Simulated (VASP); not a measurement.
# VOs (P-6m2) in VASP: notebook

The runs below take VOs through single point, with PBEsol.

Everything below comes from runs of VASP 6.6.1. Logs are shortened: lines on timing, memory, paths and dates and some standing lists are left out, and cuts for length are marked.

## Step 1: The cell of the first run

Symmetry: P-6m2, No. 187, hexagonal system. Conventional cell: a = 2.677 Å, b = 2.677 Å, c = 4.537 Å, α = 90.00°, β = 90.00°, γ = 120.00°. V (site symmetry -6m2) has 6 V at 2.68 Å and 6 Os at 2.75 Å within 3.5 Å. Os (site symmetry -6m2) has 6 Os at 2.68 Å and 6 V at 2.75 Å within 3.5 Å.

## Step 2: Single point, PBEsol

INCAR reads:

```
SYSTEM = VOs
  ALGO = Fast
  EDIFF = 1E-6
  ENCUT = 520
  GGA = PS
  ISIF = 2
  ISMEAR = 0
  LASPH = .True.
  LCHARG = .False.
  LREAL = .False.
  LWAVE = .False.
  NBANDS = 18
  NELM = 100
  PREC = Accurate
  SIGMA = 0.15
```

KPOINTS reads:

```
k-points
0
Gamma
  21 21 12
  0 0 0
```

POSCAR reads:

```
VOs
1.0
    2.6769981952      0.0000000000      0.0000000000
   -1.3384990976      2.3183484429      0.0000000000
    0.0000000000      0.0000000000      4.5373567018
V Os
1 1
Direct
    0.6666666667      0.3333333333      0.0000000000
    0.0000000000      0.0000000000      0.5000000000
```

Potentials or basis: VASP PAW PBE potentials, release 64 (V_sv, Os).

On the command line:

```sh
$ cat potpaw_PBE.64/V_sv/POTCAR potpaw_PBE.64/Os/POTCAR > POTCAR
$ mpirun -np 1 vasp_std > vasp.out
```

OUTCAR:

```text
SYSTEM = VOs
   EDIFF = 1E-6
   ENCUT = 520
   GGA = PS
   ISIF = 2
   ISMEAR = 0
   LASPH = .True.
   LREAL = .False.
   NELM = 100
   PREC = Accurate

 ion  position               nearest neighbor table
   1  0.667  0.333  0.000-   2 2.75   2 2.75   2 2.75   2 2.75   2 2.75   2 2.75
   2  0.000  0.000  0.500-   1 2.75   1 2.75   1 2.75   1 2.75   1 2.75   1 2.75

  LATTYP: Found a hexagonal cell.
 ALAT       =     2.6769981952
 C/A-ratio  =     1.6949420100

  Lattice vectors:

 A1 = (   2.6769981952,   0.0000000000,   0.0000000000)
 A2 = (  -1.3384990976,   2.3183484429,   0.0000000000)
 A3 = (   0.0000000000,   0.0000000000,   4.5373567018)

Analysis of symmetry for initial positions (statically):
=====================================================================
 Subroutine PRICEL returns:
 Original cell was already a primitive cell.

 Routine SETGRP: Setting up the symmetry group for a
 hexagonal supercell.

 Subroutine GETGRP returns: Found 12 space group operations
 (whereof 12 operations were pure point group operations)
 out of a pool of 24 trial point group operations.

The static configuration has the point symmetry D_3h.

Analysis of symmetry for dynamics (positions and initial velocities):
=====================================================================
 Subroutine PRICEL returns:
 Original cell was already a primitive cell.

 Routine SETGRP: Setting up the symmetry group for a
 hexagonal supercell.

 Subroutine GETGRP returns: Found 12 space group operations
 (whereof 12 operations were pure point group operations)
 out of a pool of 24 trial point group operations.

The dynamic configuration has the point symmetry D_3h.

 Subroutine INISYM returns: Found 12 space group operations
 (whereof 12 operations are pure point group operations),
 and found     1 'primitive' translations

----------------------------------------------------------------------------------------

                                     Primitive cell

  volume of cell :      28.1598

  direct lattice vectors                    reciprocal lattice vectors
     2.676998195  0.000000000  0.000000000     0.373552736  0.215670773  0.000000000
    -1.338499098  2.318348443  0.000000000     0.000000000  0.431341545  0.000000000
     0.000000000  0.000000000  4.537356702     0.000000000  0.000000000  0.220392635

  length of vectors
     2.676998195  2.676998195  4.537356702     0.431341545  0.431341545  0.220392635

  position of ions in fractional coordinates (direct lattice)
     0.666666667  0.333333333  0.000000000
     0.000000000  0.000000000  0.500000000

  ion indices of the primitive-cell ions
   primitive index   ion index
                 1           1
                 2           2

----------------------------------------------------------------------------------------

 KPOINTS: k-points

Automatic generation of k-mesh.
 Grid dimensions read from file:
 generate k-points for:   21   21   12

 Generating k-lattice:

  Cartesian coordinates                     Fractional coordinates (reciprocal lattice)
     0.017788226  0.010270037  0.000000000     0.047619048  0.000000000  0.000000000
     0.000000000  0.020540074  0.000000000     0.000000000  0.047619048  0.000000000
     0.000000000  0.000000000  0.018366053     0.000000000  0.000000000  0.083333333

  Length of vectors
     0.020540074  0.020540074  0.018366053

  Shift w.r.t. Gamma in fractional coordinates (k-lattice)
     0.000000000  0.000000000  0.000000000

 Subroutine IBZKPT returns following result:
 ===========================================

 Found    336 irreducible k-points:

 Following reciprocal coordinates:
            Coordinates               Weight
  0.000000  0.000000  0.000000      1.000000
  0.047619  0.000000  0.000000      6.000000
  0.095238  0.000000  0.000000      6.000000
  0.142857  0.000000  0.000000      6.000000
  0.190476  0.000000  0.000000      6.000000
  0.238095  0.000000  0.000000      6.000000
[... 16 lines left out ...]
  0.142857  0.095238  0.000000     12.000000
  0.190476  0.095238  0.000000     12.000000
 [... further k-points ...]
   k-points           NKPTS =    336   k-points in BZ     NKDIM =    336   number of bands    NBANDS=     18
   number of dos      NEDOS =    301   number of ions     NIONS =      2
   total plane-waves  NPLWV =  14400
   dimension x,y,z NGX =    20 NGY =   20 NGZ =   36
   dimension x,y,z NGXF=    40 NGYF=   40 NGZF=   72
   ions per type =               1   1
   NGX,Y,Z   is equivalent  to a cutoff of  12.42, 12.42, 13.19 a.u.
   NGXF,Y,Z  is equivalent  to a cutoff of  24.84, 24.84, 26.38 a.u.
 SYSTEM =  VOs
   PREC   = accura    normal or accurate (medium, high low for compatibility)
   ISTART =      0    job   : 0-new  1-cont  2-samecut
   ICHARG =      2    charge: 1-file 2-atom 10-const
   ISPIN  =      1    spin polarized calculation?
   LNONCOLLINEAR =      F non collinear calculations
   LSORBIT =      F    spin-orbit coupling
   LASPH  =      T    aspherical Exc in radial PAW
   ENCUT  =  520.0 eV  38.22 Ry    6.18 a.u.   4.98  4.98  8.44*2*pi/ulx,y,z
   NELM   =    100;   NELMIN=  2; NELMDL= -5     # of ELM steps
   EDIFF  = 0.1E-05   stopping-criterion for ELM
   LREAL  =      F    real-space projection
   EDIFFG = 0.1E-04   stopping-criterion for IOM
   NSW    =      0    number of steps for IOM
   IBRION =     -1    ionic relax: 0-MD 1-quasi-New 2-CG
   NFREE  =      0    steps in history (QN), initial steepest desc. (CG)
   ISIF   =      2    stress and relaxation
   ISYM   =      2    0-nonsym 1-usesym 2-fastsym
   POTIM  = 0.5000    time-step for ionic-motion
   TEBEG  =    0.0;   TEEND  =   0.0 temperature during run
   PSTRESS=    0.0 pullay stress
   NELECT =      21.0000    total number of electrons
   NUPDOWN=      -1.0000    fix difference up-down
   EMIN   =  10.00;   EMAX   =-10.00  energy-range for DOS
   EFERMI =   0.00;   METHOD = LEGACY
   ISMEAR =     0;   SIGMA  =   0.15  broadening in eV -4-tet -1-fermi 0-gaus
   EFERMI_NEDOS =   21; number of points for ismear=-14 and -15
   IALGO  =     68    algorithm
   IMIX   =      4    mixing-type and parameters
     AMIX     =   0.40;   BMIX     =  1.00
     AMIX_MAG =   1.60;   BMIX_MAG =  1.00
  volume/ion in A,a.u.               =      14.08        95.02
  Fermi-wavevector in a.u.,A,eV,Ry     =   1.484584  2.805456 29.987088  2.203989
  Thomas-Fermi vector in A             =   2.598102
   LORBIT       =      0    0 simple, 1 ext, 2 COOP (PROOUT), +10 PAW based schemes
   GGA     = PS    functional components
   LHFCALC =     F    Hartree Fock is set to
   AEXX    =    0.0000 exact exchange contribution
   IVDW    =     0    specifies the selected vdW correction
   LEPSILON=     F    determine dielectric tensor
   LRPA    =     F    only Hartree local field effects (RPA)
 non-spin polarized calculation
 RMM-DIIS sequential band-by-band and
 Gauss-broadening in eV      SIGMA  =   0.15
  energy-cutoff  :      520.00
  volume of cell :       28.16
 maximum number of plane-waves:       780
 NGX is ok and might be reduce to    20
   NGX =  9   NGY =  9   NGZ = 17

 number of electron      20.9999990 magnetization

 Free energy of the ion-electron system (eV)
  ---------------------------------------------------
  ext. energy  EPLUGINS =         0.00000000
  ---------------------------------------------------
  free energy    TOTEN  =       -21.74420457 eV

  energy without entropy =      -21.69760791  energy(sigma->0) =      -21.72090624

 E-fermi :   9.0261     XC(G=0): -13.4686

 val. band max:        9.0218485485   @ k =   0.1905   0.0952   0.5000
 cond. band min:       9.0264067358   @ k =   0.2381   0.0952   0.0000
 fundamental gap:      0.0045581874
 Fermi energy:         9.0261118246

 k-point     1 :       0.0000    0.0000    0.0000
  band No.  band energies     occupation
      1     -54.7307      2.00000
      2     -28.7062      2.00000
      3     -28.2871      2.00000
      4     -28.2871      2.00000
      5      -0.0378      2.00000
      6       3.5068      2.00000
[... 10 lines left out ...]
     17      17.6156      0.00000
     18      24.7156      0.00000

 k-point     2 :       0.0476    0.0000    0.0000
  band No.  band energies     occupation
      1     -54.7280      2.00000
      2     -28.7040      2.00000
      3     -28.3026      2.00000
      4     -28.2906      2.00000
      5       0.0596      2.00000
      6       3.5759      2.00000
[... 10 lines left out ...]
     17      17.6036      0.00000
     18      24.8900      0.00000

 k-point     3 :       0.0952    0.0000    0.0000
  band No.  band energies     occupation
      1     -54.7203      2.00000
      2     -28.6978      2.00000
      3     -28.3476      2.00000
      4     -28.3007      2.00000
      5       0.3446      2.00000
      6       3.7750      2.00000
[... 10 lines left out ...]
     17      17.5675      0.00000
     18      25.3342      0.00000

 k-point     4 :       0.1429    0.0000    0.0000
  band No.  band energies     occupation
      1     -54.7081      2.00000
      2     -28.6881      2.00000
      3     -28.4177      2.00000
      4     -28.3166      2.00000
      5       0.7944      2.00000
      6       4.0727      2.00000
[... 375 lines left out ...]
      4     -28.3297      2.00000
      5       1.0583      2.00000
      6       4.2552      2.00000
[... 10 lines left out ...]
     17      17.4808      0.00000
     18      25.6157      0.00000

 k-point    23 :       0.1429    0.0952    0.0000
  band No.  band energies     occupation
      1     -54.6863      2.00000
      2     -28.6706      2.00000
      3     -28.5330      2.00000
      4     -28.3535      2.00000
      5       1.6251      2.00000
      6       4.5918      2.00000
[... 10 lines left out ...]
     17      17.4235      0.00000
     18      24.7647      0.00000

 k-point    24 :       0.1905    0.0952    0.0000
  band No.  band energies     occupation
      1     -54.6694      2.00000
      2     -28.6572      2.00000
      3     -28.6219      2.00000
      4     -28.3806      2.00000
      5       2.2568      2.00000
      6       4.7854      2.00000
[... 10 lines left out ...]
     17      17.3821      0.00000
     18      23.3421      0.00000

 [... further k-points ...]

------------------------ aborting loop because EDIFF is reached ----------------------------------------

  FORCE on cell =-STRESS in cart. coord.  units (eV):
  Direction    XX          YY          ZZ          XY          YZ          ZX
  --------------------------------------------------------------------------------------
  -------------------------------------------------------------------------------------
  Total       -0.7060104     -0.7060104     -3.3354606      0.0000000     -0.0000000      0.0000000
  in kB      -40.1690888    -40.1690888   -189.7739910      0.0000000     -0.0000000      0.0000000
  external PRESSURE =     -90.0373896 kB  Pullay stress =       0.0000000 kB

 VOLUME and BASIS-vectors are now :
 -----------------------------------------------------------------------------
  energy-cutoff  :      520.00
  volume of cell :       28.16
      direct lattice vectors                 reciprocal lattice vectors
     2.676998195  0.000000000  0.000000000     0.373552736  0.215670773  0.000000000
    -1.338499098  2.318348443  0.000000000     0.000000000  0.431341545  0.000000000
     0.000000000  0.000000000  4.537356702     0.000000000  0.000000000  0.220392635

 POSITION                                       TOTAL-FORCE (eV/Angst)
 -----------------------------------------------------------------------------------
      1.33850      0.77278      0.00000         0.000000     -0.000000      0.000000
      0.00000      0.00000      2.26868        -0.000000      0.000000      0.000000
 -----------------------------------------------------------------------------------
    total drift:                               -0.000000      0.000000      0.000000

  FREE ENERGIE OF THE ION-ELECTRON SYSTEM (eV)
  ---------------------------------------------------
  free  energy   TOTEN  =       -21.7442045749 eV

  energy  without entropy=      -21.6976079056  energy(sigma->0) =      -21.72090624
```

Run time: 61 s. Hardware: 1 thread of Intel Xeon 6975P-C (Granite Rapids), shared host; peak memory 0.29 GiB.

Results:

```yaml
Free_energy: -21.7442 eV
Pressure: -9.0 GPa
Band_gap_on_the_k_mesh: zero (an odd number of electrons rules out a gap without spin polarisation)
```

Caveat: the cell stands under tension; the PAW data sets were made with another functional, which shifts forces and pressure a little; spin-orbit coupling is left out, which moves the levels of the heavy elements.

(Continued in part 2 of 2.)
